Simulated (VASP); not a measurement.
# YRh (Pm-3m) in VASP: further runs

Runs on YRh. Level: PBEsol. Tasks: relaxation of cell and atoms.

Everything below comes from runs of VASP 6.6.1. Logs are shortened: lines on timing, memory, paths and dates and some standing lists are left out, and cuts for length are marked.

**1. The cell of the first run**

The structure is cubic, space group Pm-3m (No. 221). Conventional cell: a = 3.407 Å, b = 3.407 Å, c = 3.407 Å, α = 90.00°, β = 90.00°, γ = 90.00°. Within 3.9 Å of Y (site symmetry m-3m) lie 8 Rh at 2.95 Å and 6 Y at 3.41 Å. Within 3.9 Å of Rh (site symmetry m-3m) lie 8 Y at 2.95 Å and 6 Rh at 3.41 Å.

**2. Relaxation of cell and atoms, PBEsol**

Input file INCAR:

```
SYSTEM = YRh
ALGO     = Normal         ! electronic algorithm
EDIFF    = 1E-6           ! SCF threshold, eV
EDIFFG   = -0.002         ! ionic threshold
ENCUT    = 600            ! plane-wave cutoff, eV
GGA      = PS             ! functional
IBRION   = 2              ! ionic algorithm
ISIF     = 3              ! what is computed and relaxed
ISMEAR   = -1             ! smearing method
LASPH    = .TRUE.         ! aspherical terms in the spheres
LCHARG   = .FALSE.        ! write CHGCAR
LREAL    = .FALSE.        ! projectors in reciprocal space
LWAVE    = .FALSE.        ! write WAVECAR
NELM     = 80             ! most SCF steps
NSW      = 100            ! ionic steps
PREC     = Accurate       ! precision mode
SIGMA    = 0.08           ! smearing width, eV
```

Input file KPOINTS:

```
k-points
0
G
  14 14 14
  0 0 0
```

Input file POSCAR:

```
YRh
1.0
    3.4070000000      0.0000000000      0.0000000000
    0.0000000000      3.4070000000      0.0000000000
    0.0000000000      0.0000000000      3.4070000000
Y Rh
1 1
Direct
    0.5000000000      0.5000000000      0.5000000000
    0.0000000000      0.0000000000      0.0000000000
```

Potentials or basis: VASP PAW PBE potentials, release 64 (Y_sv, Rh_pv).

The run is started by

```sh
cat potpaw_PBE.64/Y_sv/POTCAR potpaw_PBE.64/Rh_pv/POTCAR > POTCAR
mpirun -np 1 vasp_std > vasp.out
```

OUTCAR:

```text
SYSTEM = YRh
   EDIFF = 1E-6
   EDIFFG = -0.002
   ENCUT = 600
   GGA = PS
   IBRION = 2
   ISIF = 3
   ISMEAR = -1
   LASPH = .TRUE.
   LREAL = .FALSE.
   NELM = 80
   NSW = 100
   PREC = Accurate

 ion  position               nearest neighbor table
   1  0.500  0.500  0.500-   2 2.95   2 2.95   2 2.95   2 2.95   2 2.95   2 2.95   2 2.95   2 2.95

   2  0.000  0.000  0.000-   1 2.95   1 2.95   1 2.95   1 2.95   1 2.95   1 2.95   1 2.95   1 2.95

  LATTYP: Found a simple cubic cell.
 ALAT       =     3.4070000000

  Lattice vectors:

 A1 = (   3.4070000000,   0.0000000000,   0.0000000000)
 A2 = (   0.0000000000,   3.4070000000,   0.0000000000)
 A3 = (   0.0000000000,   0.0000000000,   3.4070000000)

Analysis of symmetry for initial positions (statically):
=====================================================================
 Subroutine PRICEL returns:
 Original cell was already a primitive cell.

 Routine SETGRP: Setting up the symmetry group for a
 simple cubic supercell.

 Subroutine GETGRP returns: Found 48 space group operations
 (whereof 48 operations were pure point group operations)
 out of a pool of 48 trial point group operations.

The static configuration has the point symmetry O_h .

Analysis of symmetry for dynamics (positions and initial velocities):
=====================================================================
 Subroutine PRICEL returns:
 Original cell was already a primitive cell.

 Routine SETGRP: Setting up the symmetry group for a
 simple cubic supercell.

 Subroutine GETGRP returns: Found 48 space group operations
 (whereof 48 operations were pure point group operations)
 out of a pool of 48 trial point group operations.

The dynamic configuration has the point symmetry O_h .

 Subroutine INISYM returns: Found 48 space group operations
 (whereof 48 operations are pure point group operations),
 and found     1 'primitive' translations

----------------------------------------------------------------------------------------

                                     Primitive cell

  volume of cell :      39.5473

  direct lattice vectors                    reciprocal lattice vectors
     3.407000000  0.000000000  0.000000000     0.293513355  0.000000000  0.000000000
     0.000000000  3.407000000  0.000000000     0.000000000  0.293513355  0.000000000
     0.000000000  0.000000000  3.407000000     0.000000000  0.000000000  0.293513355

  length of vectors
     3.407000000  3.407000000  3.407000000     0.293513355  0.293513355  0.293513355

  position of ions in fractional coordinates (direct lattice)
     0.500000000  0.500000000  0.500000000
     0.000000000  0.000000000  0.000000000

  ion indices of the primitive-cell ions
   primitive index   ion index
                 1           1
                 2           2

----------------------------------------------------------------------------------------

 KPOINTS: k-points

Automatic generation of k-mesh.
 Grid dimensions read from file:
 generate k-points for:   14   14   14

 Generating k-lattice:

  Cartesian coordinates                     Fractional coordinates (reciprocal lattice)
     0.020965240  0.000000000  0.000000000     0.071428571  0.000000000  0.000000000
     0.000000000  0.020965240  0.000000000     0.000000000  0.071428571  0.000000000
     0.000000000  0.000000000  0.020965240     0.000000000  0.000000000  0.071428571

  Length of vectors
     0.020965240  0.020965240  0.020965240

  Shift w.r.t. Gamma in fractional coordinates (k-lattice)
     0.000000000  0.000000000  0.000000000

 Subroutine IBZKPT returns following result:
 ===========================================

 Found    120 irreducible k-points:

 Following reciprocal coordinates:
            Coordinates               Weight
  0.000000  0.000000  0.000000      1.000000
  0.071429  0.000000  0.000000      6.000000
  0.142857  0.000000  0.000000      6.000000
  0.214286  0.000000  0.000000      6.000000
  0.285714  0.000000  0.000000      6.000000
  0.357143  0.000000  0.000000      6.000000
[... 16 lines left out ...]
  0.285714  0.214286  0.000000     24.000000
  0.357143  0.214286  0.000000     24.000000
 [... further k-points ...]
   k-points           NKPTS =    120   k-points in BZ     NKDIM =    120   number of bands    NBANDS=     17
   number of dos      NEDOS =    301   number of ions     NIONS =      2
   total plane-waves  NPLWV =  21952
   dimension x,y,z NGX =    28 NGY =   28 NGZ =   28
   dimension x,y,z NGXF=    56 NGYF=   56 NGZF=   56
   ions per type =               1   1
   NGX,Y,Z   is equivalent  to a cutoff of  13.66, 13.66, 13.66 a.u.
   NGXF,Y,Z  is equivalent  to a cutoff of  27.33, 27.33, 27.33 a.u.
 SYSTEM =  YRh
   PREC   = accura    normal or accurate (medium, high low for compatibility)
   ISTART =      0    job   : 0-new  1-cont  2-samecut
   ICHARG =      2    charge: 1-file 2-atom 10-const
   ISPIN  =      1    spin polarized calculation?
   LNONCOLLINEAR =      F non collinear calculations
   LSORBIT =      F    spin-orbit coupling
   LASPH  =      T    aspherical Exc in radial PAW
   ENCUT  =  600.0 eV  44.10 Ry    6.64 a.u.   6.80  6.80  6.80*2*pi/ulx,y,z
   NELM   =     80;   NELMIN=  2; NELMDL= -5     # of ELM steps
   EDIFF  = 0.1E-05   stopping-criterion for ELM
   LREAL  =      F    real-space projection
   EDIFFG = -.2E-02   stopping-criterion for IOM
   NSW    =    100    number of steps for IOM
   IBRION =      2    ionic relax: 0-MD 1-quasi-New 2-CG
   NFREE  =      1    steps in history (QN), initial steepest desc. (CG)
   ISIF   =      3    stress and relaxation
   ISYM   =      2    0-nonsym 1-usesym 2-fastsym
   POTIM  = 0.5000    time-step for ionic-motion
   TEBEG  =    0.0;   TEEND  =   0.0 temperature during run
   PSTRESS=    0.0 pullay stress
   NELECT =      26.0000    total number of electrons
   NUPDOWN=      -1.0000    fix difference up-down
   EMIN   =  10.00;   EMAX   =-10.00  energy-range for DOS
   EFERMI =   0.00;   METHOD = LEGACY
   ISMEAR =    -1;   SIGMA  =   0.08  broadening in eV -4-tet -1-fermi 0-gaus
   EFERMI_NEDOS =   21; number of points for ismear=-14 and -15
   IALGO  =     38    algorithm
   IMIX   =      4    mixing-type and parameters
     AMIX     =   0.40;   BMIX     =  1.00
     AMIX_MAG =   1.60;   BMIX_MAG =  1.00
  volume/ion in A,a.u.               =      19.77       133.44
  Fermi-wavevector in a.u.,A,eV,Ry     =   1.423510  2.690044 27.570578  2.026380
  Thomas-Fermi vector in A             =   2.544100
   LORBIT       =      0    0 simple, 1 ext, 2 COOP (PROOUT), +10 PAW based schemes
   GGA     = PS    functional components
   LHFCALC =     F    Hartree Fock is set to
   AEXX    =    0.0000 exact exchange contribution
   IVDW    =     0    specifies the selected vdW correction
   LEPSILON=     F    determine dielectric tensor
   LRPA    =     F    only Hartree local field effects (RPA)
 conjugate gradient relaxation of ions
 non-spin polarized calculation
  energy-cutoff  :      600.00
  volume of cell :       39.55
 maximum number of plane-waves:      1357
 NGX is ok and might be reduce to    28
   NGX = 13   NGY = 13   NGZ = 13

--------------------------------------- Ionic step        1  -------------------------------------------

 number of electron      26.0000003 magnetization

 Free energy of the ion-electron system (eV)
  ---------------------------------------------------
  ext. energy  EPLUGINS =         0.00000000
  ---------------------------------------------------
  free energy    TOTEN  =       -16.57499792 eV

  energy without entropy =      -16.55105155  energy(sigma->0) =      -16.56302474

------------------------ aborting loop because EDIFF is reached ----------------------------------------

  FORCE on cell =-STRESS in cart. coord.  units (eV):
  Direction    XX          YY          ZZ          XY          YZ          ZX
  --------------------------------------------------------------------------------------
  -------------------------------------------------------------------------------------
  Total       -0.6419522     -0.6419522     -0.6419522     -0.0000000     -0.0000000      0.0000000
  in kB      -26.0073948    -26.0073948    -26.0073948     -0.0000000     -0.0000000      0.0000000
  external PRESSURE =     -26.0073948 kB  Pullay stress =       0.0000000 kB
[... 165 lines left out ...]
  energy  without entropy=      -16.5588883105  energy(sigma->0) =      -16.57057271

--------------------------------------- Ionic step        6  -------------------------------------------

 number of electron      26.0000004 magnetization

 Free energy of the ion-electron system (eV)
  ---------------------------------------------------
  ext. energy  EPLUGINS =         0.00000000
  ---------------------------------------------------
  free energy    TOTEN  =       -16.58225889 eV

  energy without entropy =      -16.55890289  energy(sigma->0) =      -16.57058089

 E-fermi :   6.7884     XC(G=0): -11.9599

 val. band max:        6.7699315226   @ k =   0.5000   0.3571   0.2143
 cond. band min:       6.8045706870   @ k =   0.5000   0.5000   0.3571
 fundamental gap:      0.0346391644
 Fermi energy:         6.7883936829

 k-point     1 :       0.0000    0.0000    0.0000
  band No.  band energies     occupation
      1     -39.1260      2.00000
      2     -39.1260      2.00000
      3     -39.1260      2.00000
      4     -35.1937      2.00000
      5     -15.0134      2.00000
      6     -15.0134      2.00000
[... 9 lines left out ...]
     16      12.8771      0.00000
     17      12.8771      0.00000
[... 443 lines left out ...]
      1     -39.1565      2.00000
      2     -39.1371      2.00000
      3     -39.1222      2.00000
      4     -35.1280      2.00000
      5     -15.4718      2.00000
      6     -15.2004      2.00000
[... 9 lines left out ...]
     16       9.5275      0.00000
     17      10.3304      0.00000

 [... further k-points ...]

------------------------ aborting loop because EDIFF is reached ----------------------------------------

  FORCE on cell =-STRESS in cart. coord.  units (eV):
  Direction    XX          YY          ZZ          XY          YZ          ZX
  --------------------------------------------------------------------------------------
  -------------------------------------------------------------------------------------
  Total        0.0001337      0.0001337      0.0001337      0.0000000      0.0000000      0.0000000
  in kB        0.0055389      0.0055389      0.0055389      0.0000000      0.0000000      0.0000000
  external PRESSURE =       0.0055389 kB  Pullay stress =       0.0000000 kB
[... 17 lines left out ...]
  FREE ENERGIE OF THE ION-ELECTRON SYSTEM (eV)
  ---------------------------------------------------
  free  energy   TOTEN  =       -16.5822588859 eV

  energy  without entropy=      -16.5589028858  energy(sigma->0) =      -16.57058089

 reached required accuracy - stopping structural energy minimisation
```

Run time: 6.3 min. Hardware: 1 thread of Oxide Virtual Turin-like, shared host; peak memory 0.24 GiB.

What came out:

```
Free energy                            : -16.5823 eV
Relaxed volume                         : 19.34 Å³/atom
Relaxed cell                           : a = 3.382 Å, b = 3.382 Å, c = 3.382 Å, α = 90.00°, β = 90.00°, γ = 90.00°
Space group after relaxing (to 0.05 Å) : Pm-3m (No. 221)
Energy gained by relaxing              : 3.6 meV/atom
Ionic steps                            : 6
Pressure after relaxing                : 0.0 GPa
Band gap on the k mesh                 : zero (band 13 reaches 7.05 eV, above the bottom of band 14 at 6.16 eV)
```

The path:
| step | energy change (eV) | largest force (eV/Å) | pressure (GPa) | volume (Å³) |
| --- | --- | --- | --- | --- |
| 1 | 0.0000 | 0.0000 | -2.60 | 39.55 |
| 2 | 0.0016 | 0.0000 | 3.12 | 37.74 |
| 3 | -0.0073 | 0.0000 | -0.03 | 38.67 |
| 4 | -0.0073 | 0.0000 | 0.05 | 38.66 |
| 5 | -0.0073 | 0.0000 | -0.06 | 38.69 |
| 6 | -0.0073 | 0.0000 | 0.00 | 38.67 |

Final structure:
```xyz
2
Lattice="3.3816 0.0000 0.0000 0.0000 3.3816 0.0000 0.0000 0.0000 3.3816" Properties=species:S:1:pos:R:3 pbc="T T T"
Y     1.6908    1.6908    1.6908
Rh    0.0000    0.0000    0.0000
```

Levels at points of the mesh, in eV from the Fermi level:
```csv
k point,band 10,band 11,band 12,band 13,band 14,band 15,band 16,band 17
"(0.00, 0.00, 0.00)",-4.02,-1.69,-1.69,-1.69,2.27,2.27,6.09,6.09
"(0.50, 0.00, 0.00)",-2.51,-1.83,-1.83,-1.35,0.36,0.48,2.37,2.37
"(0.50, 0.50, 0.00)",-2.69,-2.69,-0.68,0.26,1.89,1.89,2.98,5.54
"(0.50, 0.50, 0.50)",-2.44,-1.05,-1.05,-1.05,-0.63,-0.63,5.08,7.05
```

Caveat: the PAW data sets were made with another functional, which shifts forces and pressure a little.

(Part 1 of 2 ends here.)
